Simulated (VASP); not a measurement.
# BePd (R-3m) in VASP: further runs

The runs below take BePd through single point, with r2SCAN.

Program: VASP 6.6.1. These are calculated values, not measurements. Logs are shortened: lines on timing, memory, paths and dates and some standing lists are left out, and cuts for length are marked.

### 1 The cell of the first run

It takes space group R-3m (No. 166, trigonal). The conventional cell has a = 5.012 Å, b = 5.012 Å, c = 3.069 Å, α = 90.00°, β = 90.00°, γ = 120.00°. Be (site symmetry -3m) has 2 Pd at 1.53 Å within 2.0 Å. Within 2.0 Å of Pd (site symmetry -3m) lie 2 Be at 1.53 Å.

### 2 Single point, r2SCAN

POSCAR reads:

```
BePd
1.0
    2.9534649278     -0.5906929856     -0.5906929856
   -0.5906929856      2.9534649278     -0.5906929856
   -0.5906929856     -0.5906929856      2.9534649278
Be Pd
1 1
Direct
    0.0000000000      0.0000000000      0.0000000000
    0.5000000000      0.5000000000      0.5000000000
```

INCAR.step1 reads:

```
SYSTEM = BePd
PREC = Accurate
ENCUT = 520
ISMEAR = 0
SIGMA = 0.15
LREAL = .FALSE.
LASPH = .TRUE.
NELM = 80
NBANDS = 13
GGA = PE
ALGO = Normal
EDIFF = 1E-4
LWAVE = .TRUE.
LCHARG = .FALSE.
```

INCAR.step2 reads:

```
SYSTEM = BePd
PREC = Accurate
ENCUT = 520
EDIFF = 1E-7
ISMEAR = 0
SIGMA = 0.15
LREAL = .FALSE.
LASPH = .TRUE.
NELM = 80
ALGO = Normal
ISIF = 2
LWAVE = .FALSE.
LCHARG = .FALSE.
METAGGA = R2SCAN
LMIXTAU = .TRUE.
NBANDS = 13
ISTART = 1
```

KPOINTS reads:

```
Automatic mesh
0
G
  18 18 18
  0 0 0
```

Potentials or basis: VASP PAW PBE potentials, release 64 (Be, Pd).

Command:

```bash
> cat potpaw_PBE.64/Be/POTCAR potpaw_PBE.64/Pd/POTCAR > POTCAR
> cp INCAR.step1 INCAR
> mpirun -np 1 vasp_std > vasp.out
> cp INCAR.step2 INCAR
> mpirun -np 1 vasp_std > vasp.out
```

OUTCAR:

```text
SYSTEM = BePd
   PREC = Accurate
   ENCUT = 520
   EDIFF = 1E-7
   ISMEAR = 0
   LREAL = .FALSE.
   LASPH = .TRUE.
   NELM = 80
   ISIF = 2
   METAGGA = R2SCAN
   ISTART = 1

 ion  position               nearest neighbor table
   1  0.000  0.000  0.000-   2 1.53   2 1.53
   2  0.500  0.500  0.500-   1 1.53   1 1.53

  LATTYP: Found a body centered cubic cell.
 ALAT       =     3.5441579134

  Lattice vectors:

 A1 = (   2.9534649278,  -0.5906929856,  -0.5906929856)
 A2 = (  -0.5906929856,   2.9534649278,  -0.5906929856)
 A3 = (  -0.5906929856,  -0.5906929856,   2.9534649278)

Analysis of symmetry for initial positions (statically):
=====================================================================
 Subroutine PRICEL returns:
 Original cell was already a primitive cell.

 Routine SETGRP: Setting up the symmetry group for a
 body centered cubic supercell.

 Subroutine GETGRP returns: Found 12 space group operations
 (whereof 12 operations were pure point group operations)
 out of a pool of 48 trial point group operations.

The static configuration has the point symmetry D_3d.

Analysis of symmetry for dynamics (positions and initial velocities):
=====================================================================
 Subroutine PRICEL returns:
 Original cell was already a primitive cell.

 Routine SETGRP: Setting up the symmetry group for a
 body centered cubic supercell.

 Subroutine GETGRP returns: Found 12 space group operations
 (whereof 12 operations were pure point group operations)
 out of a pool of 48 trial point group operations.

The dynamic configuration has the point symmetry D_3d.

 Subroutine INISYM returns: Found 12 space group operations
 (whereof 12 operations are pure point group operations),
 and found     1 'primitive' translations

----------------------------------------------------------------------------------------

                                     Primitive cell

  volume of cell :      22.2592

  direct lattice vectors                    reciprocal lattice vectors
     2.953464928 -0.590692986 -0.590692986     0.376205961  0.094051490  0.094051490
    -0.590692986  2.953464928 -0.590692986     0.094051490  0.376205961  0.094051490
    -0.590692986 -0.590692986  2.953464928     0.094051490  0.094051490  0.376205961

  length of vectors
     3.069330788  3.069330788  3.069330788     0.399026679  0.399026679  0.399026679

  position of ions in fractional coordinates (direct lattice)
     0.000000000  0.000000000  0.000000000
     0.500000000  0.500000000  0.500000000

  ion indices of the primitive-cell ions
   primitive index   ion index
                 1           1
                 2           2

----------------------------------------------------------------------------------------

 KPOINTS: Automatic mesh

Automatic generation of k-mesh.
 Grid dimensions read from file:
 generate k-points for:   18   18   18

 Generating k-lattice:

  Cartesian coordinates                     Fractional coordinates (reciprocal lattice)
     0.020900331  0.005225083  0.005225083     0.055555556  0.000000000  0.000000000
     0.005225083  0.020900331  0.005225083     0.000000000  0.055555556  0.000000000
     0.005225083  0.005225083  0.020900331     0.000000000  0.000000000  0.055555556

  Length of vectors
     0.022168149  0.022168149  0.022168149

  Shift w.r.t. Gamma in fractional coordinates (k-lattice)
     0.000000000  0.000000000  0.000000000

 Subroutine IBZKPT returns following result:
 ===========================================

 Found    580 irreducible k-points:

 Following reciprocal coordinates:
            Coordinates               Weight
  0.000000  0.000000  0.000000      1.000000
  0.055556 -0.000000 -0.000000      6.000000
  0.055556  0.000000 -0.055556      6.000000
  0.111111 -0.000000 -0.000000      6.000000
  0.111111  0.000000 -0.111111      6.000000
  0.166667 -0.000000 -0.000000      6.000000
[... 16 lines left out ...]
  0.111111  0.055556  0.000000     12.000000
  0.166667 -0.000000 -0.111111     12.000000
 [... further k-points ...]
   k-points           NKPTS =    580   k-points in BZ     NKDIM =    580   number of bands    NBANDS=     13
   number of dos      NEDOS =    301   number of ions     NIONS =      2
   total plane-waves  NPLWV =  13824
   dimension x,y,z NGX =    24 NGY =   24 NGZ =   24
   dimension x,y,z NGXF=    48 NGYF=   48 NGZF=   48
   ions per type =               1   1
   NGX,Y,Z   is equivalent  to a cutoff of  13.00, 13.00, 13.00 a.u.
   NGXF,Y,Z  is equivalent  to a cutoff of  26.00, 26.00, 26.00 a.u.
 SYSTEM =  BePd
   PREC   = accura    normal or accurate (medium, high low for compatibility)
   ISTART =      1    job   : 0-new  1-cont  2-samecut
   ICHARG =      0    charge: 1-file 2-atom 10-const
   ISPIN  =      1    spin polarized calculation?
   LNONCOLLINEAR =      F non collinear calculations
   LSORBIT =      F    spin-orbit coupling
   LASPH  =      T    aspherical Exc in radial PAW
   ENCUT  =  520.0 eV  38.22 Ry    6.18 a.u.   5.71  5.71  5.71*2*pi/ulx,y,z
   NELM   =     80;   NELMIN=  2; NELMDL=  0     # of ELM steps
   EDIFF  = 0.1E-06   stopping-criterion for ELM
   LREAL  =      F    real-space projection
   EDIFFG = 0.1E-05   stopping-criterion for IOM
   NSW    =      0    number of steps for IOM
   IBRION =     -1    ionic relax: 0-MD 1-quasi-New 2-CG
   NFREE  =      0    steps in history (QN), initial steepest desc. (CG)
   ISIF   =      2    stress and relaxation
   ISYM   =      2    0-nonsym 1-usesym 2-fastsym
   POTIM  = 0.5000    time-step for ionic-motion
   TEBEG  =    0.0;   TEEND  =   0.0 temperature during run
   PSTRESS=    0.0 pullay stress
   NELECT =      12.0000    total number of electrons
   NUPDOWN=      -1.0000    fix difference up-down
   EMIN   =  10.00;   EMAX   =-10.00  energy-range for DOS
   EFERMI =   0.00;   METHOD = LEGACY
   ISMEAR =     0;   SIGMA  =   0.15  broadening in eV -4-tet -1-fermi 0-gaus
   EFERMI_NEDOS =   21; number of points for ismear=-14 and -15
   IALGO  =     38    algorithm
   IMIX   =      4    mixing-type and parameters
     AMIX     =   0.40;   BMIX     =  1.00
     AMIX_MAG =   1.60;   BMIX_MAG =  1.00
  volume/ion in A,a.u.               =      11.13        75.11
  Fermi-wavevector in a.u.,A,eV,Ry     =   1.332393  2.517857 24.154012  1.775270
  Thomas-Fermi vector in A             =   2.461331
   LORBIT       =      0    0 simple, 1 ext, 2 COOP (PROOUT), +10 PAW based schemes
   METAGGA = R2SCAN    functional components
   LHFCALC =     F    Hartree Fock is set to
   AEXX    =    0.0000 exact exchange contribution
   IVDW    =     0    specifies the selected vdW correction
   LEPSILON=     F    determine dielectric tensor
   LRPA    =     F    only Hartree local field effects (RPA)
 non-spin polarized calculation
 Gauss-broadening in eV      SIGMA  =   0.15
  energy-cutoff  :      520.00
  volume of cell :       22.26
 maximum number of plane-waves:       610
   NGX = 11   NGY = 11   NGZ = 11

 number of electron      12.0000002 magnetization

 Free energy of the ion-electron system (eV)
  ---------------------------------------------------
  ext. energy  EPLUGINS =         0.00000000
  ---------------------------------------------------
  free energy    TOTEN  =       -20.01071107 eV

  energy without entropy =      -20.00717202  energy(sigma->0) =      -20.00894154

 E-fermi :  10.4682     XC(G=0): -13.0396

 val. band max:       10.4487551488   @ k =   0.1667  -0.1111   0.4444
 cond. band min:      10.4745927458   @ k =  -0.3889  -0.0556  -0.2778
 fundamental gap:      0.0258375969
 Fermi energy:        10.4681991508

 k-point     1 :       0.0000    0.0000    0.0000
  band No.  band energies     occupation
      1       0.2362      2.00000
      2       3.3351      2.00000
      3       4.0471      2.00000
      4       4.0471      2.00000
      5       5.7882      2.00000
      6       5.7882      2.00000
      7      15.5005      0.00000
      8      15.5005      0.00000
      9      19.1852      0.00000
     10      24.5711      0.00000
     11      27.7352      0.00000
     12      27.7352      0.00000
     13      28.1295      0.00000

 k-point     2 :       0.0556   -0.0000   -0.0000
  band No.  band energies     occupation
      1       0.3110      2.00000
      2       3.2793      2.00000
      3       3.9826      2.00000
      4       3.9944      2.00000
      5       5.7826      2.00000
      6       5.7965      2.00000
      7      15.6485      0.00000
      8      15.6512      0.00000
      9      19.0662      0.00000
     10      24.4830      0.00000
     11      26.5562      0.00000
     12      26.8256      0.00000
     13      28.5195      0.00000

 k-point     3 :       0.0556    0.0000   -0.0556
  band No.  band energies     occupation
      1       0.3069      2.00000
      2       3.3250      2.00000
      3       4.0551      2.00000
      4       4.0770      2.00000
      5       5.7416      2.00000
      6       5.8078      2.00000
      7      15.4673      0.00000
      8      15.4953      0.00000
      9      19.1160      0.00000
     10      24.2744      0.00000
     11      27.3847      0.00000
     12      27.4983      0.00000
     13      28.4369      0.00000

 k-point     4 :       0.1111   -0.0000   -0.0000
  band No.  band energies     occupation
      1       0.5275      2.00000
      2       3.1014      2.00000
      3       3.8287      2.00000
      4       3.8478      2.00000
      5       5.7679      2.00000
      6       5.8337      2.00000
      7      16.0385      0.00000
      8      16.0765      0.00000
      9      18.7067      0.00000
     10      23.9196      0.00000
     11      25.5065      0.00000
     12      25.9103      0.00000
     13      28.7964      0.00000

 k-point     5 :       0.1111    0.0000   -0.1111
  band No.  band energies     occupation
      1       0.5131      2.00000
      2       3.2951      2.00000
      3       4.0839      2.00000
      4       4.1615      2.00000
      5       5.6112      2.00000
      6       5.8705      2.00000
      7      15.3527      0.00000
      8      15.4464      0.00000
      9      18.9348      0.00000
     10      23.6388      0.00000
     11      26.8912      0.00000
     12      26.9378      0.00000
     13      28.8296      0.00000
[... 257 lines left out ...]
 k-point    22 :       0.1111   -0.0556   -0.0556
  band No.  band energies     occupation
      1       0.4454      2.00000
      2       3.3052      2.00000
      3       4.0699      2.00000
      4       4.1377      2.00000
      5       5.6515      2.00000
      6       5.8507      2.00000
      7      15.3961      0.00000
      8      15.4660      0.00000
      9      18.9909      0.00000
     10      23.8258      0.00000
     11      26.6231      0.00000
     12      27.6910      0.00000
     13      28.4686      0.00000

 k-point    23 :       0.1111    0.0556    0.0000
  band No.  band energies     occupation
      1       0.7515      2.00000
      2       2.8884      2.00000
      3       3.5060      2.00000
      4       3.6345      2.00000
      5       5.8048      2.00000
      6       5.8658      2.00000
      7      16.6508      0.00000
      8      16.7802      0.00000
      9      18.3184      0.00000
     10      23.6864      0.00000
     11      24.2692      0.00000
     12      25.1958      0.00000
     13      29.4201      0.00000

 k-point    24 :       0.1667   -0.0000   -0.1111
  band No.  band energies     occupation
      1       0.7084      2.00000
      2       3.1960      2.00000
      3       4.0493      2.00000
      4       4.1804      2.00000
      5       5.5427      2.00000
      6       5.9326      2.00000
      7      15.4023      0.00000
      8      15.5022      0.00000
      9      18.6667      0.00000
     10      23.2074      0.00000
     11      25.8977      0.00000
     12      26.8716      0.00000
     13      29.2607      0.00000

 [... further k-points ...]
[... 5 lines left out ...]
  --------------------------------------------------------------------------------------
  -------------------------------------------------------------------------------------
  Total       14.5677637     14.5677637     14.5677637     16.6188717     16.6188717     16.6188717
  in kB     1048.5623843   1048.5623843   1048.5623843   1196.1975867   1196.1975867   1196.1975867
  external PRESSURE =    1048.5623843 kB  Pullay stress =       0.0000000 kB

 VOLUME and BASIS-vectors are now :
 -----------------------------------------------------------------------------
  energy-cutoff  :      520.00
  volume of cell :       22.26
      direct lattice vectors                 reciprocal lattice vectors
     2.953464928 -0.590692986 -0.590692986     0.376205961  0.094051490  0.094051490
    -0.590692986  2.953464928 -0.590692986     0.094051490  0.376205961  0.094051490
    -0.590692986 -0.590692986  2.953464928     0.094051490  0.094051490  0.376205961

 POSITION                                       TOTAL-FORCE (eV/Angst)
 -----------------------------------------------------------------------------------
      0.00000      0.00000      0.00000        -0.000000      0.000000      0.000000
      0.88604      0.88604      0.88604         0.000000     -0.000000     -0.000000
 -----------------------------------------------------------------------------------
    total drift:                                0.000000     -0.000000     -0.000000

  FREE ENERGIE OF THE ION-ELECTRON SYSTEM (eV)
  ---------------------------------------------------
  free  energy   TOTEN  =       -20.0107110684 eV

  energy  without entropy=      -20.0071720163  energy(sigma->0) =      -20.00894154
```

It took 4.3 min on 1 thread of Intel Xeon 6975P-C (Granite Rapids), shared host; peak memory 0.29 GiB.

What came out:

```yaml
Free_energy: -20.0107 eV
Pressure: 104.9 GPa
Band_gap_on_the_k_mesh: zero (bands 6 and 7 overlap by 3.90 eV)
```

Stress tensor (GPa, compression positive):
```
104.86 119.62 119.62
119.62 104.86 119.62
119.62 119.62 104.86
```

Levels at points of the mesh, in eV from the Fermi level:
```
           k point  band 3  band 4  band 5  band 6  band 7  band 8  band 9  band 10
(0.00, 0.00, 0.00)   -6.42   -6.42   -4.68   -4.68    5.03    5.03    8.72    14.10
(0.50, 0.00, 0.00)   -7.83   -4.77   -4.13   -3.48   -0.66    8.45   10.37    10.61
(0.50, 0.00, 0.50)   -5.97   -5.62   -4.99   -3.30    0.94    2.83    6.58    14.01
(0.50, 0.50, 0.50)   -9.17   -3.81   -3.81    3.24    3.45    3.45    5.26     6.96
```

Caveat: atoms lie so close that the PAW spheres overlap strongly, which falsifies energies and pressures; the cell stands under pressure; the PAW data sets were made with another functional, which shifts forces and pressure a little.

### 3 Single point, r2SCAN

POSCAR reads:

```
BePd
1.0
    2.8483825648     -0.3048084663     -0.3048084663
   -0.3048084663      2.8483825648     -0.3048084663
   -0.3048084663     -0.3048084663      2.8483825648
Be Pd
1 1
Direct
    0.0000000000      0.0000000000      0.0000000000
    0.5000000000      0.5000000000      0.5000000000
```

INCAR.step1 reads:

```
PREC     = Accurate       # precision mode
ENCUT    = 520            # plane-wave cutoff, eV
ISMEAR   = 0              # smearing method
SIGMA    = 0.15           # smearing width, eV
LREAL    = False          # projectors in reciprocal space
LASPH    = True           # aspherical terms in the spheres
NELM     = 80             # most SCF steps
NBANDS   = 13             # bands
GGA      = PE             # functional
ALGO     = Normal         # electronic algorithm
EDIFF    = 1E-4           # SCF threshold, eV
LWAVE    = True           # write WAVECAR
LCHARG   = False          # write CHGCAR
```

INCAR.step2 reads:

```
PREC     = Accurate       # precision mode
ENCUT    = 520            # plane-wave cutoff, eV
EDIFF    = 1E-6           # SCF threshold, eV
ISMEAR   = 0              # smearing method
SIGMA    = 0.15           # smearing width, eV
LREAL    = False          # projectors in reciprocal space
LASPH    = True           # aspherical terms in the spheres
NELM     = 80             # most SCF steps
ALGO     = Normal         # electronic algorithm
ISIF     = 2              # what is computed and relaxed
LWAVE    = False          # write WAVECAR
LCHARG   = False          # write CHGCAR
METAGGA  = R2SCAN         # meta-GGA
LMIXTAU  = True         
NBANDS   = 13             # bands
ISTART   = 1
```

KPOINTS reads:

```
regular mesh
0
Gamma
  18 18 18
```

Potentials or basis: VASP PAW PBE potentials, release 64 (Be, Pd).

Command:

```bash
> cat potpaw_PBE.64/Be/POTCAR potpaw_PBE.64/Pd/POTCAR > POTCAR
> cp INCAR.step1 INCAR
> mpirun -np 1 vasp_std > vasp.out
> cp INCAR.step2 INCAR
> mpirun -np 1 vasp_std > vasp.out
```

Wall time 4 min (1 thread of Intel Xeon 6975P-C (Granite Rapids), shared host); peak memory 0.3 GiB.

Results (log left out):

- Free energy: -27.0005 eV
- Pressure: 22.7 GPa
- Band gap on the k mesh: zero (bands 6 and 7 overlap by 4.01 eV)

Stress tensor (GPa, compression positive):
```
22.66 35.75 35.75
35.75 22.66 35.75
35.75 35.75 22.66
```

Levels at points of the mesh, in eV from the Fermi level:
```tsv
k point	band 2	band 3	band 4	band 5	band 6	band 7	band 8	band 9	band 10	band 11
(0.00, 0.00, 0.00)	-5.75	-5.75	-4.22	-2.92	-2.92	5.39	6.44	6.44	15.86	15.86
(0.50, 0.00, 0.00)	-5.76	-5.72	-4.76	-3.44	-2.94	-0.05	9.88	10.29	10.56	12.63
(0.50, 0.50, 0.00)	-5.53	-4.08	-3.82	-3.53	-1.90	0.36	3.66	7.56	9.40	16.13
(0.50, 0.50, 0.50)	-7.23	-7.00	-1.99	-1.99	3.37	4.11	4.11	6.22	6.22	7.05
```

Caveat: the cell stands under pressure; the PAW data sets were made with another functional, which shifts forces and pressure a little.

(Continued in part 2 of 3.)

The gap in the log of VASP goes by the Fermi energy; the results here count the filled bands.